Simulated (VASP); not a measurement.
# BePd (P4/mmm) in VASP: a series of runs

Runs on BePd. Level: r2SCAN. Tasks: single point.

All numbers are computed with VASP 6.6.1; they aren't measurements. Logs are shortened: lines on timing, memory, paths and dates and some standing lists are left out, and cuts for length are marked.

## Step 1: The cell of the first run

The structure is tetragonal, space group P4/mmm (No. 123). Conventional cell: a = 2.897 Å, b = 2.897 Å, c = 2.813 Å, α = 90.00°, β = 90.00°, γ = 90.00°. Within 3.3 Å of Be (site symmetry 4/mmm) lie 8 Pd at 2.49 Å and 6 Be at 2.81 to 2.90 Å. Pd (site symmetry 4/mmm) has 8 Be at 2.49 Å and 6 Pd at 2.81 to 2.90 Å within 3.3 Å.

## Step 2: Single point, r2SCAN (strain +0.030 along x and y, +0.000 along z)

File POSCAR:

```
BePd
1.0
    2.8973900000      0.0000000000      0.0000000000
    0.0000000000      2.8973900000      0.0000000000
    0.0000000000      0.0000000000      2.8130000000
Be Pd
1 1
Direct
    0.0000000000      0.0000000000      0.0000000000
    0.5000000000      0.5000000000      0.5000000000
```

File INCAR.step1:

```
PREC     = Accurate       # precision mode
ENCUT    = 520            # plane-wave cutoff, eV
ISMEAR   = 0              # smearing method
SIGMA    = 0.15           # smearing width, eV
LREAL    = F              # projectors in reciprocal space
LASPH    = T              # aspherical terms in the spheres
NELM     = 80             # most SCF steps
NBANDS   = 13             # bands
GGA      = PE             # functional
ALGO     = Normal         # electronic algorithm
EDIFF    = 1E-4           # SCF threshold, eV
LWAVE    = T              # write WAVECAR
LCHARG   = F              # write CHGCAR
```

File INCAR.step2:

```
PREC     = Accurate       # precision mode
ENCUT    = 520            # plane-wave cutoff, eV
EDIFF    = 1E-7           # SCF threshold, eV
ISMEAR   = 0              # smearing method
SIGMA    = 0.15           # smearing width, eV
LREAL    = F              # projectors in reciprocal space
LASPH    = T              # aspherical terms in the spheres
NELM     = 80             # most SCF steps
ALGO     = Normal         # electronic algorithm
ISIF     = 2              # what is computed and relaxed
LWAVE    = F              # write WAVECAR
LCHARG   = F              # write CHGCAR
METAGGA  = R2SCAN         # meta-GGA
LMIXTAU  = T            
NBANDS   = 13             # bands
ISTART   = 1
```

File KPOINTS:

```
regular mesh
0
Gamma
  16 16 16
```

Potentials or basis: VASP PAW PBE potentials, release 64 (Be, Pd).

On the command line:

```
cat potpaw_PBE.64/Be/POTCAR potpaw_PBE.64/Pd/POTCAR > POTCAR
cp INCAR.step1 INCAR
mpirun -np 1 vasp_std > vasp.out
cp INCAR.step2 INCAR
mpirun -np 1 vasp_std > vasp.out
```

OUTCAR:

```text
PREC = Accurate
   ENCUT = 520
   EDIFF = 1E-7
   ISMEAR = 0
   LREAL = F
   LASPH = T
   NELM = 80
   ISIF = 2
   METAGGA = R2SCAN
   ISTART = 1

 ion  position               nearest neighbor table
   1  0.000  0.000  0.000-   2 2.49   2 2.49   2 2.49   2 2.49   2 2.49   2 2.49   2 2.49   2 2.49

   2  0.500  0.500  0.500-   1 2.49   1 2.49   1 2.49   1 2.49   1 2.49   1 2.49   1 2.49   1 2.49

  LATTYP: Found a simple tetragonal cell.
 ALAT       =     2.8973900000
 C/A-ratio  =     0.9708737864

  Lattice vectors:

 A1 = (   2.8973900000,   0.0000000000,   0.0000000000)
 A2 = (   0.0000000000,   2.8973900000,   0.0000000000)
 A3 = (   0.0000000000,   0.0000000000,   2.8130000000)

Analysis of symmetry for initial positions (statically):
=====================================================================
 Subroutine PRICEL returns:
 Original cell was already a primitive cell.

 Routine SETGRP: Setting up the symmetry group for a
 simple tetragonal supercell.

 Subroutine GETGRP returns: Found 16 space group operations
 (whereof 16 operations were pure point group operations)
 out of a pool of 16 trial point group operations.

The static configuration has the point symmetry D_4h.

Analysis of symmetry for dynamics (positions and initial velocities):
=====================================================================
 Subroutine PRICEL returns:
 Original cell was already a primitive cell.

 Routine SETGRP: Setting up the symmetry group for a
 simple tetragonal supercell.

 Subroutine GETGRP returns: Found 16 space group operations
 (whereof 16 operations were pure point group operations)
 out of a pool of 16 trial point group operations.

The dynamic configuration has the point symmetry D_4h.

 Subroutine INISYM returns: Found 16 space group operations
 (whereof 16 operations are pure point group operations),
 and found     1 'primitive' translations

----------------------------------------------------------------------------------------

                                     Primitive cell

  volume of cell :      23.6148

  direct lattice vectors                    reciprocal lattice vectors
     2.897390000  0.000000000  0.000000000     0.345138211  0.000000000  0.000000000
     0.000000000  2.897390000  0.000000000     0.000000000  0.345138211  0.000000000
     0.000000000  0.000000000  2.813000000     0.000000000  0.000000000  0.355492357

  length of vectors
     2.897390000  2.897390000  2.813000000     0.345138211  0.345138211  0.355492357

  position of ions in fractional coordinates (direct lattice)
     0.000000000  0.000000000  0.000000000
     0.500000000  0.500000000  0.500000000

  ion indices of the primitive-cell ions
   primitive index   ion index
                 1           1
                 2           2

----------------------------------------------------------------------------------------

 KPOINTS: regular mesh

Automatic generation of k-mesh.
 Grid dimensions read from file:
 generate k-points for:   16   16   16

 Generating k-lattice:

  Cartesian coordinates                     Fractional coordinates (reciprocal lattice)
     0.021571138  0.000000000  0.000000000     0.062500000  0.000000000  0.000000000
     0.000000000  0.021571138  0.000000000     0.000000000  0.062500000  0.000000000
     0.000000000  0.000000000  0.022218272     0.000000000  0.000000000  0.062500000

  Length of vectors
     0.021571138  0.021571138  0.022218272

  Shift w.r.t. Gamma in fractional coordinates (k-lattice)
     0.000000000  0.000000000  0.000000000

 Subroutine IBZKPT returns following result:
 ===========================================

 Found    405 irreducible k-points:

 Following reciprocal coordinates:
            Coordinates               Weight
  0.000000  0.000000  0.000000      1.000000
  0.062500  0.000000  0.000000      4.000000
  0.125000  0.000000  0.000000      4.000000
  0.187500  0.000000  0.000000      4.000000
  0.250000  0.000000  0.000000      4.000000
  0.312500  0.000000  0.000000      4.000000
[... 16 lines left out ...]
  0.437500  0.125000  0.000000      8.000000
  0.500000  0.125000  0.000000      4.000000
 [... further k-points ...]
   k-points           NKPTS =    405   k-points in BZ     NKDIM =    405   number of bands    NBANDS=     13
   number of dos      NEDOS =    301   number of ions     NIONS =      2
   total plane-waves  NPLWV =  13824
   dimension x,y,z NGX =    24 NGY =   24 NGZ =   24
   dimension x,y,z NGXF=    48 NGYF=   48 NGZF=   48
   ions per type =               1   1
   NGX,Y,Z   is equivalent  to a cutoff of  13.77, 13.77, 14.18 a.u.
   NGXF,Y,Z  is equivalent  to a cutoff of  27.54, 27.54, 28.37 a.u.
 SYSTEM =  unknown system
   PREC   = accura    normal or accurate (medium, high low for compatibility)
   ISTART =      1    job   : 0-new  1-cont  2-samecut
   ICHARG =      0    charge: 1-file 2-atom 10-const
   ISPIN  =      1    spin polarized calculation?
   LNONCOLLINEAR =      F non collinear calculations
   LSORBIT =      F    spin-orbit coupling
   LASPH  =      T    aspherical Exc in radial PAW
   ENCUT  =  520.0 eV  38.22 Ry    6.18 a.u.   5.39  5.39  5.23*2*pi/ulx,y,z
   NELM   =     80;   NELMIN=  2; NELMDL=  0     # of ELM steps
   EDIFF  = 0.1E-06   stopping-criterion for ELM
   LREAL  =      F    real-space projection
   EDIFFG = 0.1E-05   stopping-criterion for IOM
   NSW    =      0    number of steps for IOM
   IBRION =     -1    ionic relax: 0-MD 1-quasi-New 2-CG
   NFREE  =      0    steps in history (QN), initial steepest desc. (CG)
   ISIF   =      2    stress and relaxation
   ISYM   =      2    0-nonsym 1-usesym 2-fastsym
   POTIM  = 0.5000    time-step for ionic-motion
   TEBEG  =    0.0;   TEEND  =   0.0 temperature during run
   PSTRESS=    0.0 pullay stress
   NELECT =      12.0000    total number of electrons
   NUPDOWN=      -1.0000    fix difference up-down
   EMIN   =  10.00;   EMAX   =-10.00  energy-range for DOS
   EFERMI =   0.00;   METHOD = LEGACY
   ISMEAR =     0;   SIGMA  =   0.15  broadening in eV -4-tet -1-fermi 0-gaus
   EFERMI_NEDOS =   21; number of points for ismear=-14 and -15
   IALGO  =     38    algorithm
   IMIX   =      4    mixing-type and parameters
     AMIX     =   0.40;   BMIX     =  1.00
     AMIX_MAG =   1.60;   BMIX_MAG =  1.00
  volume/ion in A,a.u.               =      11.81        79.68
  Fermi-wavevector in a.u.,A,eV,Ry     =   1.306394  2.468726 23.220575  1.706664
  Thomas-Fermi vector in A             =   2.437199
   LORBIT       =      0    0 simple, 1 ext, 2 COOP (PROOUT), +10 PAW based schemes
   METAGGA = R2SCAN    functional components
   LHFCALC =     F    Hartree Fock is set to
   AEXX    =    0.0000 exact exchange contribution
   IVDW    =     0    specifies the selected vdW correction
   LEPSILON=     F    determine dielectric tensor
   LRPA    =     F    only Hartree local field effects (RPA)
 non-spin polarized calculation
 Gauss-broadening in eV      SIGMA  =   0.15
  energy-cutoff  :      520.00
  volume of cell :       23.61
 maximum number of plane-waves:       655
 NGX is ok and might be reduce to    24
   NGX = 11   NGY = 11   NGZ = 11

 number of electron      12.0000000 magnetization

 Free energy of the ion-electron system (eV)
  ---------------------------------------------------
  ext. energy  EPLUGINS =         0.00000000
  ---------------------------------------------------
  free energy    TOTEN  =       -28.42188833 eV

  energy without entropy =      -28.41298215  energy(sigma->0) =      -28.41743524

 E-fermi :   8.9510     XC(G=0): -13.1109

 val. band max:        8.9457360858   @ k =   0.4375   0.0625   0.3750
 cond. band min:       8.9519049949   @ k =   0.4375   0.0625   0.0000
 fundamental gap:      0.0061689091
 Fermi energy:         8.9509579617

 k-point     1 :       0.0000    0.0000    0.0000
  band No.  band energies     occupation
      1      -0.8146      2.00000
      2       3.5393      2.00000
      3       3.6214      2.00000
      4       6.5525      2.00000
      5       6.6801      2.00000
      6       6.6801      2.00000
      7      14.4659      0.00000
      8      14.4659      0.00000
      9      15.3846      0.00000
     10      23.1262      0.00000
     11      23.3609      0.00000
     12      26.0624      0.00000
     13      30.1155      0.00000

 k-point     2 :       0.0625    0.0000    0.0000
  band No.  band energies     occupation
      1      -0.7393      2.00000
      2       3.5583      2.00000
      3       3.6508      2.00000
      4       6.4825      2.00000
      5       6.6192      2.00000
      6       6.6847      2.00000
      7      14.1436      0.00000
      8      14.6088      0.00000
      9      15.5154      0.00000
     10      23.1522      0.00000
     11      23.5724      0.00000
     12      26.0902      0.00000
     13      30.1152      0.00000

 k-point     3 :       0.1250    0.0000    0.0000
  band No.  band energies     occupation
      1      -0.5177      2.00000
      2       3.6093      2.00000
      3       3.7374      2.00000
      4       6.2926      2.00000
      5       6.4524      2.00000
      6       6.6978      2.00000
      7      13.3288      0.00000
      8      15.0173      0.00000
      9      15.8916      0.00000
     10      22.8862      0.00000
     11      24.2997      0.00000
     12      26.2709      0.00000
     13      30.1157      0.00000
[... 305 lines left out ...]
 k-point    23 :       0.4375    0.1250    0.0000
  band No.  band energies     occupation
      1       2.1509      2.00000
      2       3.6668      2.00000
      3       4.1660      2.00000
      4       5.4757      2.00000
      5       5.5655      2.00000
      6       6.6367      2.00000
      7       8.9770      0.80626
      8      17.4344      0.00000
      9      19.5493      0.00000
     10      21.1130      0.00000
     11      22.9798      0.00000
     12      25.6360      0.00000
     13      25.8034      0.00000

 k-point    24 :       0.5000    0.1250    0.0000
  band No.  band energies     occupation
      1       2.3796      2.00000
      2       3.5332      2.00000
      3       4.1728      2.00000
      4       5.4358      2.00000
      5       5.6308      2.00000
      6       6.6431      2.00000
      7       8.7518      1.93955
      8      17.7247      0.00000
      9      19.7841      0.00000
     10      20.8572      0.00000
     11      22.8127      0.00000
     12      25.3099      0.00000
     13      25.7615      0.00000

 [... further k-points ...]
[... 5 lines left out ...]
  --------------------------------------------------------------------------------------
  -------------------------------------------------------------------------------------
  Total       -1.4533860     -1.4533860     -1.1782423      0.0000000      0.0000000      0.0000000
  in kB      -98.6070345    -98.6070345    -79.9395242      0.0000000      0.0000000      0.0000000
  external PRESSURE =     -92.3845311 kB  Pullay stress =       0.0000000 kB

 VOLUME and BASIS-vectors are now :
 -----------------------------------------------------------------------------
  energy-cutoff  :      520.00
  volume of cell :       23.61
      direct lattice vectors                 reciprocal lattice vectors
     2.897390000  0.000000000  0.000000000     0.345138211  0.000000000  0.000000000
     0.000000000  2.897390000  0.000000000     0.000000000  0.345138211  0.000000000
     0.000000000  0.000000000  2.813000000     0.000000000  0.000000000  0.355492357

 POSITION                                       TOTAL-FORCE (eV/Angst)
 -----------------------------------------------------------------------------------
      0.00000      0.00000      0.00000         0.000000      0.000000      0.000000
      1.44870      1.44870      1.40650         0.000000      0.000000      0.000000
 -----------------------------------------------------------------------------------
    total drift:                                0.000000     -0.000000     -0.000000

  FREE ENERGIE OF THE ION-ELECTRON SYSTEM (eV)
  ---------------------------------------------------
  free  energy   TOTEN  =       -28.4218883327 eV

  energy  without entropy=      -28.4129821494  energy(sigma->0) =      -28.41743524
```

Run time: 12 min. Hardware: 1 thread of Oxide Virtual Turin-like, shared host; peak memory 0.22 GiB.

Results:

* Free energy: -28.4219 eV
* Pressure: -9.2 GPa
* Band gap on the k mesh: zero (band 6 reaches 13.89 eV, above the bottom of band 7 at 7.55 eV)

Caveat: the cell differs from its parent crystal (strain +0.030 along x and y, +0.000 along z); the PAW data sets were made with another functional, which shifts forces and pressure a little.

## Step 3: Single point, r2SCAN (strain +0.015 along x and y, +0.030 along z)

File POSCAR:

```
BePd
1.0
    2.8551950000      0.0000000000      0.0000000000
    0.0000000000      2.8551950000      0.0000000000
    0.0000000000      0.0000000000      2.8973900000
Be Pd
1 1
Direct
    0.0000000000      0.0000000000      0.0000000000
    0.5000000000      0.5000000000      0.5000000000
```

File INCAR.step1:

```
PREC = Accurate ; ENCUT = 520
ISMEAR = 0 ; SIGMA = 0.15
LREAL = F ; LASPH = T
NELM = 60 ; NBANDS = 13
GGA = PE ; ALGO = Normal
EDIFF = 1E-4 ; LWAVE = T
LCHARG = F
```

File INCAR.step2:

```
PREC = Accurate ; ENCUT = 520
EDIFF = 1E-6 ; ISMEAR = 0
SIGMA = 0.15 ; LREAL = F
LASPH = T ; NELM = 60
ALGO = Normal ; ISIF = 2
LWAVE = F ; LCHARG = F
METAGGA = R2SCAN ; LMIXTAU = T
NBANDS = 13 ; ISTART = 1
```

KPOINTS is that of step 2.

Potentials or basis: VASP PAW PBE potentials, release 64 (Be, Pd).

On the command line:

```
cat potpaw_PBE.64/Be/POTCAR potpaw_PBE.64/Pd/POTCAR > POTCAR
cp INCAR.step1 INCAR
mpirun -np 1 vasp_std > vasp.out
cp INCAR.step2 INCAR
mpirun -np 1 vasp_std > vasp.out
```

OUTCAR:

```text
PREC = Accurate
   ENCUT = 520
   EDIFF = 1E-6
   ISMEAR = 0
   LREAL = F
   LASPH = T
   NELM = 60
   ISIF = 2
   METAGGA = R2SCAN
   ISTART = 1

 ion  position               nearest neighbor table
   1  0.000  0.000  0.000-   2 2.48   2 2.48   2 2.48   2 2.48   2 2.48   2 2.48   2 2.48   2 2.48

   2  0.500  0.500  0.500-   1 2.48   1 2.48   1 2.48   1 2.48   1 2.48   1 2.48   1 2.48   1 2.48

  LATTYP: Found a simple tetragonal cell.
 ALAT       =     2.8551950000
 C/A-ratio  =     1.0147783251

[... 563 lines left out ...]
      6       6.5645      2.00000
      7       8.9624      1.02219
      8      17.9918      0.00000
      9      19.3192      0.00000
     10      21.2666      0.00000
     11      22.5667      0.00000
     12      24.3537      0.00000
     13      25.8769      0.00000

 [... further k-points ...]
[... 5 lines left out ...]
  --------------------------------------------------------------------------------------
  -------------------------------------------------------------------------------------
  Total       -1.3893507     -1.3893507     -1.3662199      0.0000000      0.0000000      0.0000000
  in kB      -94.2418817    -94.2418817    -92.6728823      0.0000000      0.0000000      0.0000000
  external PRESSURE =     -93.7188819 kB  Pullay stress =       0.0000000 kB

 VOLUME and BASIS-vectors are now :
 -----------------------------------------------------------------------------
  energy-cutoff  :      520.00
  volume of cell :       23.62
      direct lattice vectors                 reciprocal lattice vectors
     2.855195000  0.000000000  0.000000000     0.350238775  0.000000000  0.000000000
     0.000000000  2.855195000  0.000000000     0.000000000  0.350238775  0.000000000
     0.000000000  0.000000000  2.897390000     0.000000000  0.000000000  0.345138211

 POSITION                                       TOTAL-FORCE (eV/Angst)
 -----------------------------------------------------------------------------------
      0.00000      0.00000      0.00000         0.000000      0.000000      0.000000
      1.42760      1.42760      1.44870         0.000000      0.000000      0.000000
 -----------------------------------------------------------------------------------
    total drift:                                0.000000     -0.000000     -0.000000

  FREE ENERGIE OF THE ION-ELECTRON SYSTEM (eV)
  ---------------------------------------------------
  free  energy   TOTEN  =       -28.4232974375 eV

  energy  without entropy=      -28.4136650798  energy(sigma->0) =      -28.41848126
```

It took 9.2 min on 1 thread of Oxide Virtual Turin-like, shared host; peak memory 0.22 GiB.

Results:

| Property | Result |
| --- | --- |
| Free energy | -28.4233 eV |
| Pressure | -9.4 GPa |
| Band gap on the k mesh | zero (band 6 reaches 13.86 eV, above the bottom of band 7 at 7.62 eV) |

Levels at points of the mesh, in eV from the Fermi level:
```tsv
k point	band 2	band 3	band 4	band 5	band 6	band 7	band 8	band 9	band 10	band 11
(0.00, 0.00, 0.00)	-5.41	-5.36	-2.35	-2.35	-2.30	5.50	5.95	5.95	14.22	14.40
(0.50, 0.00, 0.00)	-4.88	-4.77	-3.88	-3.75	-2.21	0.02	10.53	10.78	11.78	14.69
(0.50, 0.50, 0.00)	-4.62	-3.36	-3.36	-1.67	-1.67	-1.28	5.59	5.94	9.26	16.21
(0.00, 0.00, 0.50)	-4.96	-4.92	-3.73	-3.73	-2.18	-0.20	10.71	10.71	11.87	15.12
(0.50, 0.00, 0.50)	-4.73	-3.29	-3.23	-1.80	-1.73	-1.35	5.38	5.80	9.55	16.51
(0.50, 0.50, 0.50)	-6.23	-6.23	-1.30	-1.22	4.89	5.79	5.80	5.80	6.71	6.71
```

Caveat: the cell differs from its parent crystal (strain +0.015 along x and y, +0.030 along z); the PAW data sets were made with another functional, which shifts forces and pressure a little.
